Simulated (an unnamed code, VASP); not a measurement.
# SiC (Moissanite 3C) in two plane-wave programs

One calculation is typed for both programs; each brings its own data sets. How far apart do they land? The cell is taken from a series of runs on this material, whose earlier steps may have relaxed, scaled, displaced or heated it; both programs get it as it stands.

Method: plane waves, with VASP 6.6.1 beside it; PBE, in the unnamed code.

## (1) Set-up

Symmetry: F-43m, No. 216, cubic system. Conventional cell: a = 4.336 Å, b = 4.336 Å, c = 4.336 Å, α = 90.00°, β = 90.00°, γ = 90.00°. Nearest to Si lie 4 C at 1.88 Å. Nearest to C lie 4 Si at 1.88 Å. Farther neighbours are not listed.

## (2) VASP: zone-centre phonons, PBE

Second derivatives magnify differences that forces hide, and they need a tight electronic threshold.

Lines of VASP's logs that name or quote its potential files are left out.

Input file INCAR:

```
SYSTEM = SiC
PREC = Accurate
ENCUT = 600
EDIFF = 1E-08
NELM = 120
ISMEAR = 0
SIGMA = 0.01
LREAL = .FALSE.
ALGO = Normal
GGA = PE
NBANDS = 10
LORBIT = 11
LWAVE = .FALSE.
LCHARG = .FALSE.
ISIF = 2
IBRION = 8
LEPSILON = .TRUE.
LASPH = .TRUE.
GGA_COMPAT = .FALSE.
EFERMI = MIDGAP
KPAR = 2
```

Input file POSCAR:

```
SiC
1.0
    0.0000000000      2.1680500665      2.1680500665
    2.1680500665      0.0000000000      2.1680500665
    2.1680500665      2.1680500665      0.0000000000
Si C
1 1
Direct
    0.0000000000      0.0000000000      0.0000000000
    0.7500000000      0.7500000000      0.7500000000
```

Input file KPOINTS:

```
Automatic mesh
0
Gamma
12 12 12
0 0 0
```

Potentials, in the order of the species: Si and C (PBE family, release 64).

On the command line:

```
$ mpirun -np 2 vasp_std
```

Numbers of over 12 decimals in the logs are rounded to 6 here.

Log:

```text
[banner, memory and clock lines left out]
running    2 mpi-ranks, on    1 nodes
 distrk:  each k-point on    1 cores,    2 groups
 distr:  one band on    1 cores,    1 groups

 POSCAR found type information on POSCAR SiC
 POSCAR found :  2 types and       2 ions
 LDA part: xc-table for (Slater+PW92), standard interpolation
 POSCAR, INCAR and KPOINTS ok, starting setup
 FFT: planning ... GRIDC
 FFT: planning ... GRID_SOFT
 FFT: planning ... GRID
 WAVECAR not read
 entering main loop
       N       E                     dE             d eps       ncg     rms          rms(c)
DAV:   1     0.649720335867E+01    0.64972E+01   -0.44872E+03  1480   0.774E+02
DAV:   2    -0.161958514396E+02   -0.22693E+02   -0.21544E+02  1868   0.118E+02
DAV:   3    -0.169430459738E+02   -0.74719E+00   -0.74587E+00  1694   0.194E+01
DAV:   4    -0.169463171488E+02   -0.32712E-02   -0.32709E-02  1702   0.156E+00
DAV:   5    -0.169463319155E+02   -0.14767E-04   -0.14766E-04  1652   0.959E-02    0.896E+00
DAV:   6    -0.151126146757E+02    0.18337E+01   -0.67715E+00  1504   0.127E+01    0.397E+00
DAV:   7    -0.150572356451E+02    0.55379E-01   -0.39338E-01  1706   0.387E+00    0.180E+00
DAV:   8    -0.150493984923E+02    0.78372E-02   -0.20842E-02  1494   0.104E+00    0.163E-01
DAV:   9    -0.150495374511E+02   -0.13896E-03   -0.14385E-03  1864   0.234E-01    0.112E-01
DAV:  10    -0.150496412936E+02   -0.10384E-03   -0.20169E-04  1588   0.958E-02    0.243E-02
DAV:  11    -0.150496433590E+02   -0.20654E-05   -0.35744E-05  1630   0.339E-02    0.584E-03
DAV:  12    -0.150496437417E+02   -0.38276E-06   -0.14355E-06  1536   0.820E-03    0.101E-03
DAV:  13    -0.150496437874E+02   -0.45636E-07   -0.71046E-08  1622   0.208E-03    0.107E-03
DAV:  14    -0.150496437765E+02    0.10883E-07   -0.59377E-09   898   0.555E-04    0.387E-04
DAV:  15    -0.150496437784E+02   -0.18799E-08   -0.65279E-10   748   0.202E-04
   1 F= -.15049644E+02 E0= -.15049644E+02  d E =0.000000E+00
 Linear response reoptimize wavefunctions to high precision
DAV:   1    -0.150496437792E+02   -0.77091E-09   -0.48394E-11   842   0.553E-05
DAV:   2    -0.150496437792E+02   -0.10800E-10   -0.36919E-12   738   0.167E-05
 Linear response G [H, r] |phi>, progress :
  Direction:   1
       N       E                     dE             d eps       ncg     rms
RMM:   1    -0.409239524584E+02   -0.40924E+02   -0.43761E+01  3662   0.439E+01
RMM:   2    -0.324706046386E+02    0.84533E+01   -0.24532E+00  2312   0.113E+01
RMM:   3    -0.324634200782E+02    0.71846E-02   -0.41298E-02  2385   0.107E+00
RMM:   4    -0.324616712813E+02    0.17488E-02   -0.25064E-03  2521   0.123E-01
RMM:   5    -0.324614777487E+02    0.19353E-03   -0.28819E-04  2477   0.157E-02
RMM:   6    -0.324614575062E+02    0.20243E-04   -0.79949E-05  2596   0.217E-03
RMM:   7    -0.324614556570E+02    0.18492E-05   -0.61112E-05  2404   0.348E-04
RMM:   8    -0.324614556042E+02    0.52803E-07   -0.61404E-05  2084   0.929E-05
RMM:   9    -0.324614556167E+02   -0.12576E-07   -0.71985E-05  1799   0.662E-05
RMM:  10    -0.324614555270E+02    0.89777E-07   -0.87764E-05  1603   0.659E-05
RMM:  11    -0.324614554753E+02    0.51676E-07   -0.69392E-05  1369   0.664E-05
RMM:  12    -0.324614552619E+02    0.21342E-06   -0.70587E-05  1044   0.662E-05
 Linear response G [H, r] |phi>, progress :
  Direction:   2
       N       E                     dE             d eps       ncg     rms
RMM:   1    -0.381485380804E+02   -0.38149E+02   -0.48980E+01  3674   0.414E+01
RMM:   2    -0.325522845608E+02    0.55963E+01   -0.17315E+00  2287   0.966E+00
RMM:   3    -0.325468031239E+02    0.54814E-02   -0.30094E-02  2368   0.888E-01
RMM:   4    -0.325453434648E+02    0.14597E-02   -0.22541E-03  2496   0.994E-02
RMM:   5    -0.325451553134E+02    0.18815E-03   -0.19758E-04  2479   0.127E-02
RMM:   6    -0.325451356641E+02    0.19649E-04    0.27995E-06  2592   0.177E-03
RMM:   7    -0.325451338707E+02    0.17935E-05    0.20945E-05  2381   0.298E-04
RMM:   8    -0.325451337379E+02    0.13284E-06    0.20976E-05  2043   0.933E-05
RMM:   9    -0.325451338776E+02   -0.13978E-06    0.12371E-05  1786   0.725E-05
RMM:  10    -0.325451342424E+02   -0.36473E-06   -0.24189E-05  1609   0.725E-05
RMM:  11    -0.325451337694E+02    0.47293E-06    0.84057E-06  1331   0.733E-05
RMM:  12    -0.325451334417E+02    0.32772E-06   -0.60127E-06  1008   0.730E-05
 Linear response G [H, r] |phi>, progress :
  Direction:   3
       N       E                     dE             d eps       ncg     rms
RMM:   1    -0.257428572715E+02   -0.25743E+02    0.88217E+01  3501   0.427E+01
RMM:   2    -0.223904058933E+02    0.33525E+01   -0.21338E+00  2282   0.105E+01
RMM:   3    -0.223855793868E+02    0.48265E-02   -0.26952E-02  2336   0.104E+00
RMM:   4    -0.223851499169E+02    0.42947E-03   -0.33745E-04  2488   0.122E-01
RMM:   5    -0.223851472149E+02    0.27019E-05   -0.11321E-05  2453   0.164E-02
RMM:   6    -0.223851468711E+02    0.34387E-06   -0.13862E-06  2514   0.236E-03
RMM:   7    -0.223851467954E+02    0.75697E-07   -0.15710E-06  2306   0.384E-04
RMM:   8    -0.223851467436E+02    0.51778E-07   -0.64083E-07  2008   0.929E-05
RMM:   9    -0.223851467520E+02   -0.83718E-08    0.16397E-07  1677   0.559E-05
RMM:  10    -0.223851467515E+02    0.51928E-09    0.18709E-06  1468   0.546E-05
[...]
Linear response to external field, progress :
  Direction:   1
       N       E                     dE             d eps       ncg     rms          rms(c)
RMM:   1    -0.339493688956E+00   -0.33949E+00   -0.13408E+00 12836   0.251E+00
RMM:   2    -0.347266831046E+00   -0.77731E-02   -0.23688E-03  8944   0.350E-01    0.854E-01
RMM:   3    -0.341324038014E+00    0.59428E-02   -0.46413E-03  9019   0.420E-01    0.506E-01
RMM:   4    -0.355769480835E+00   -0.14445E-01   -0.57143E-03  8982   0.479E-01    0.885E-02
RMM:   5    -0.359531507568E+00   -0.37620E-02   -0.15349E-04  9032   0.931E-02    0.122E-02
RMM:   6    -0.359706743659E+00   -0.17524E-03   -0.18992E-06  9427   0.109E-02    0.580E-03
RMM:   7    -0.359830584310E+00   -0.12384E-03   -0.61618E-07  9138   0.655E-03    0.445E-04
RMM:   8    -0.359835377629E+00   -0.47933E-05   -0.52842E-09  9844   0.581E-04    0.180E-04
RMM:   9    -0.359834964159E+00    0.41347E-06   -0.21035E-09  9179   0.307E-04    0.335E-05
RMM:  10    -0.359835192486E+00   -0.22833E-06   -0.29756E-10  6158   0.338E-05    0.640E-06
 change of polarisation eV/A/(eV/A) component  1 :     0.668     0.170     0.101
 dielectric tensor                  component  1 :     6.932     1.509     0.894
 Linear response to external field, progress :
  Direction:   2
       N       E                     dE             d eps       ncg     rms          rms(c)
RMM:   1    -0.339493610726E+00   -0.33949E+00   -0.13408E+00 12836   0.251E+00
RMM:   2    -0.347266820672E+00   -0.77732E-02   -0.23692E-03  8945   0.350E-01    0.854E-01
RMM:   3    -0.341324277175E+00    0.59425E-02   -0.46419E-03  9019   0.420E-01    0.506E-01
RMM:   4    -0.355769795217E+00   -0.14446E-01   -0.57159E-03  8982   0.479E-01    0.885E-02
RMM:   5    -0.359531562960E+00   -0.37618E-02   -0.15351E-04  9031   0.931E-02    0.122E-02
RMM:   6    -0.359706868378E+00   -0.17531E-03   -0.19142E-06  9428   0.109E-02    0.580E-03
RMM:   7    -0.359830674522E+00   -0.12381E-03   -0.61694E-07  9143   0.655E-03    0.444E-04
RMM:   8    -0.359835503669E+00   -0.48291E-05   -0.53232E-09  9853   0.581E-04    0.181E-04
RMM:   9    -0.359835092598E+00    0.41107E-06   -0.20093E-09  9168   0.308E-04    0.356E-05
RMM:  10    -0.359835302937E+00   -0.21034E-06   -0.51913E-10  6038   0.319E-05    0.910E-06
 change of polarisation eV/A/(eV/A) component  2 :     0.123     0.668     0.128
 dielectric tensor                  component  2 :     1.091     6.932     1.137
 Linear response to external field, progress :
  Direction:   3
       N       E                     dE             d eps       ncg     rms          rms(c)
RMM:   1    -0.339493614382E+00   -0.33949E+00   -0.13408E+00 12837   0.251E+00
RMM:   2    -0.347266828525E+00   -0.77732E-02   -0.23689E-03  8944   0.350E-01    0.854E-01
RMM:   3    -0.341324245411E+00    0.59426E-02   -0.46410E-03  9019   0.420E-01    0.506E-01
RMM:   4    -0.355769740331E+00   -0.14445E-01   -0.57143E-03  8982   0.479E-01    0.885E-02
RMM:   5    -0.359531566650E+00   -0.37618E-02   -0.15346E-04  9031   0.931E-02    0.122E-02
RMM:   6    -0.359706860952E+00   -0.17529E-03   -0.19003E-06  9429   0.109E-02    0.580E-03
RMM:   7    -0.359830680255E+00   -0.12382E-03   -0.61415E-07  9144   0.655E-03    0.444E-04
RMM:   8    -0.359835504577E+00   -0.48243E-05   -0.44790E-09  9844   0.580E-04    0.181E-04
RMM:   9    -0.359835093189E+00    0.41139E-06   -0.18677E-09  9168   0.308E-04    0.355E-05
RMM:  10    -0.359835303605E+00   -0.21042E-06   -0.40402E-10  6046   0.319E-05    0.902E-06
 change of polarisation eV/A/(eV/A) component  3 :     0.103     0.167     0.668
 dielectric tensor                  component  3 :     0.917     1.485     6.932
 Linear response DOF=           2
 Linear response progress:
  Degree of freedom:   1/  2
       N       E                     dE             d eps       ncg     rms          rms(c)
RMM:   1    -0.160096588954E-01   -0.16010E-01   -0.64184E-03 13355   0.859E-01
RMM:   2    -0.139926391530E-01    0.20170E-02   -0.44099E-04  8616   0.190E-01    0.127E-01
RMM:   3    -0.139274750509E-01    0.65164E-04   -0.16590E-04  8774   0.498E-02    0.735E-02
RMM:   4    -0.139882130563E-01   -0.60738E-04   -0.19419E-04  8735   0.545E-02    0.920E-03
RMM:   5    -0.139561081028E-01    0.32105E-04   -0.19589E-05  8955   0.113E-02    0.184E-03
RMM:   6    -0.139503028614E-01    0.58052E-05   -0.33840E-06  9088   0.146E-03    0.754E-04
RMM:   7    -0.139483709871E-01    0.19319E-05   -0.94513E-07  9140   0.411E-04    0.113E-04
RMM:   8    -0.139483344177E-01    0.36569E-07   -0.52853E-08  9298   0.975E-05    0.166E-05
RMM:   9    -0.139483520043E-01   -0.17587E-07   -0.17939E-08  9533   0.284E-05    0.101E-05
RMM:  10    -0.139483260679E-01    0.25936E-07   -0.95464E-09  9417   0.787E-06    0.802E-07
RMM:  11    -0.139483260101E-01    0.57762E-10   -0.18136E-08  7092   0.270E-06    0.218E-07
 first order change of Fermi-energy   0.15941E+01
 force on displaced ion       1 direction 1 : -19.864  -0.000  -0.000
 Born effective charge ion    1 direction 1 :   2.705   0.000   0.000
 Linear response progress:
  Degree of freedom:   2/  2
       N       E                     dE             d eps       ncg     rms          rms(c)
RMM:   1    -0.126893257591E+00   -0.12689E+00    0.66667E-02 12356   0.206E+00
RMM:   2    -0.124455803400E+00    0.24375E-02   -0.24239E-03  8555   0.394E-01    0.202E-01
RMM:   3    -0.124604166766E+00   -0.14836E-03   -0.74405E-04  8381   0.171E-01    0.101E-01
RMM:   4    -0.125752898858E+00   -0.11487E-02   -0.58382E-04  8404   0.147E-01    0.197E-02
RMM:   5    -0.125745354039E+00    0.75448E-05   -0.10674E-05  8956   0.232E-02    0.186E-03
RMM:   6    -0.125753436949E+00   -0.80829E-05   -0.25208E-07  9254   0.241E-03    0.101E-03
RMM:   7    -0.125748527688E+00    0.49093E-05   -0.18545E-07  9146   0.855E-04    0.759E-05
RMM:   8    -0.125749396215E+00   -0.86853E-06   -0.11339E-08  9451   0.124E-04    0.330E-05
RMM:   9    -0.125749328716E+00    0.67498E-07   -0.14484E-09  9512   0.533E-05    0.467E-06
RMM:  10    -0.125749311531E+00    0.17186E-07   -0.20288E-08  9771   0.816E-06    0.283E-06
RMM:  11    -0.125749321724E+00   -0.10193E-07   -0.35389E-08  8371   0.729E-06    0.255E-07
RMM:  12    -0.125749320875E+00    0.84869E-09   -0.15990E-08  5905   0.307E-06    0.873E-08
 first order change of Fermi-energy  -0.15938E+01
 force on displaced ion       2 direction 1 : -19.860  -0.000  -0.000
 Born effective charge ion    2 direction 1 :  -2.706   0.000   0.000
 Born effective charges drift removed
 Linear response finished
```

From OUTCAR (step 2):

```text
ion  position               nearest neighbor table
   1  0.000  0.000  0.000-   2 1.88   2 1.88   2 1.88   2 1.88
   2  0.750  0.750  0.750-   1 1.88   1 1.88   1 1.88   1 1.88

  LATTYP: Found a face centered cubic cell.
 ALAT       =     4.3361001330

 Subroutine GETGRP returns: Found 24 space group operations
 (whereof 24 operations were pure point group operations)

The static configuration has the point symmetry T_d .

 Found     72 irreducible k-points:

   k-points           NKPTS =     72   k-points in BZ     NKDIM =     72   number of bands    NBANDS=     10

   dimension x,y,z NGX =    24 NGY =   24 NGZ =   24
   dimension x,y,z NGXF=    48 NGYF=   48 NGZF=   48

   ENCUT  =  600.0 eV  44.10 Ry    6.64 a.u.   6.12  6.12  6.12*2*pi/ulx,y,z

   NELECT =       8.0000    total number of electrons

 k-points in reciprocal lattice and weights: Automatic mesh
   0.00000000  0.00000000  0.00000000       0.001
   0.08333333  0.00000000  0.00000000       0.005
   0.16666667  0.00000000  0.00000000       0.005
   0.25000000  0.00000000  0.00000000       0.005
   0.33333333  0.00000000  0.00000000       0.005
   0.41666667  0.00000000  0.00000000       0.005
   0.50000000  0.00000000  0.00000000       0.002
   0.08333333  0.08333333  0.00000000       0.003
   0.16666667  0.08333333  0.00000000       0.014
[...]
-0.33333333  0.50000000  0.16666667       0.007
  -0.25000000  0.50000000  0.25000000       0.003

 average (electrostatic) potential at core
       1 -80.1643       2 -44.5705

  Total        0.8352848      0.8352848      0.8352848     -0.0000000     -0.0000000      0.0000000
  in kB       65.6609641     65.6609641     65.6609641     -0.0000000     -0.0000000      0.0000000
  external PRESSURE =      65.6609641 kB  Pullay stress =       0.0000000 kB

  energy-cutoff  :      600.00
  volume of cell :       20.38
      direct lattice vectors                 reciprocal lattice vectors
     0.000000000  2.168050067  2.168050067    -0.230621980  0.230621980  0.230621980
     2.168050067  0.000000000  2.168050067     0.230621980 -0.230621980  0.230621980
     2.168050067  2.168050067  0.000000000     0.230621980  0.230621980 -0.230621980

 POSITION                                       TOTAL-FORCE (eV/Angst)
 -----------------------------------------------------------------------------------
      0.00000      0.00000      0.00000        -0.000000      0.000000      0.000000
      3.25208      3.25208      3.25208         0.000000     -0.000000     -0.000000
 -----------------------------------------------------------------------------------
    total drift:                               -0.000000     -0.000000     -0.000000

 MACROSCOPIC STATIC DIELECTRIC TENSOR (including local field effects in DFT)
 ------------------------------------------------------
           6.932162    -0.000000    -0.000000
           0.000000     6.932162     0.000000
          -0.000000    -0.000000     6.932162
 ------------------------------------------------------

 PIEZOELECTRIC TENSOR (including local field effects)  for field in x, y, z        (C/m^2)
          XX          YY          ZZ          XY          YZ          ZX
  --------------------------------------------------------------------------------
  x     0.00000     0.00000     0.00000     0.00000     0.99618     0.00000
  y    -0.00000     0.00000    -0.00000     0.00000     0.00000     0.99618
  z     0.00000     0.00000     0.00000     0.99618     0.00000     0.00000

 BORN EFFECTIVE CHARGES (including local field effects) (in |e|, cummulative output)
 ---------------------------------------------------------------------------------
 ion    1
    1     2.70605    -0.00000    -0.00000
    2     0.00000     2.70605     0.00000
    3     0.00000     0.00000     2.70605
 ion    2
    1    -2.70605     0.00000     0.00000
    2     0.00000    -2.70605     0.00000
    3     0.00000     0.00000    -2.70605

 Eigenvectors and eigenvalues of the dynamical matrix
 ----------------------------------------------------

   1 f  =   24.020219 THz   150.923489 2PiTHz  801.228271 cm-1    99.339600 meV
             X         Y         Z           dx          dy          dz
      0.000000  0.000000  0.000000     0.547350   -0.000000    0.000000
      3.252075  3.252075  3.252075    -0.836904    0.000000    0.000000

   2 f  =   24.020219 THz   150.923489 2PiTHz  801.228271 cm-1    99.339600 meV
             X         Y         Z           dx          dy          dz
      0.000000  0.000000  0.000000     0.000000    0.547350    0.000000
      3.252075  3.252075  3.252075    -0.000000   -0.836904    0.000000

   3 f  =   24.020219 THz   150.923489 2PiTHz  801.228271 cm-1    99.339600 meV
             X         Y         Z           dx          dy          dz
      0.000000  0.000000  0.000000     0.000000    0.000000   -0.547350
      3.252075  3.252075  3.252075     0.000000    0.000000    0.836904

   4 f/i=    0.000939 THz     0.005897 2PiTHz    0.031309 cm-1     0.003882 meV
             X         Y         Z           dx          dy          dz
      0.000000  0.000000  0.000000    -0.386347   -0.742391    0.000000
      3.252075  3.252075  3.252075    -0.252678   -0.485537    0.000000

   5 f/i=    0.000939 THz     0.005897 2PiTHz    0.031309 cm-1     0.003882 meV
             X         Y         Z           dx          dy          dz
      0.000000  0.000000  0.000000     0.000000    0.000000    0.836904
      3.252075  3.252075  3.252075     0.000000    0.000000    0.547350

   6 f/i=    0.000939 THz     0.005897 2PiTHz    0.031309 cm-1     0.003882 meV
             X         Y         Z           dx          dy          dz
      0.000000  0.000000  0.000000     0.742391   -0.386347    0.000000
      3.252075  3.252075  3.252075     0.485537   -0.252678    0.000000

 MACROSCOPIC STATIC DIELECTRIC TENSOR IONIC CONTRIBUTION
 ------------------------------------------------------
           3.273250    -0.000000    -0.000000
          -0.000000     3.273250     0.000000
          -0.000000     0.000000     3.273250
 ------------------------------------------------------

 ELASTIC MODULI CONTR FROM IONIC RELAXATION (kBar)
 Direction    XX          YY          ZZ          XY          YZ          ZX
 --------------------------------------------------------------------------------
 XX          -0.0000     -0.0000      0.0000     -0.0000     -0.0000     -0.0000
 YY          -0.0000     -0.0000      0.0000      0.0000     -0.0000     -0.0000
 ZZ           0.0000      0.0000     -0.0000     -0.0000      0.0000      0.0000
 XY          -0.0000      0.0000     -0.0000   -303.2981      0.0000      0.0000
 YZ          -0.0000     -0.0000      0.0000      0.0000   -303.2981      0.0000
 ZX          -0.0000     -0.0000      0.0000      0.0000      0.0000   -303.2981
 --------------------------------------------------------------------------------

 PIEZOELECTRIC TENSOR IONIC CONTR  for field in x, y, z        (C/m^2)
          XX          YY          ZZ          XY          YZ          ZX
  --------------------------------------------------------------------------------
  x    -0.00000    -0.00000     0.00000     0.00000    -0.93755     0.00000
  y    -0.00000    -0.00000     0.00000     0.00000     0.00000    -0.93755
  z    -0.00000     0.00000    -0.00000    -0.93755     0.00000     0.00000
```

(Continued in part 2 of 2.)

[Lines on the potential files, build, host, timing and source positions are cut from VASP's logs without a mark.]

[Logs are printed without paths, hosts, clocks, repeated set-up lines and the standing remarks that a program may print on its own settings, such as how far it seeks lower states.]

[Hosts, paths, dates, database ids (printed as entryN), source tags and the programs' standing remarks are cut or masked in the printed files.]

[VASP runs that did not converge can be left out without a line of their own.]
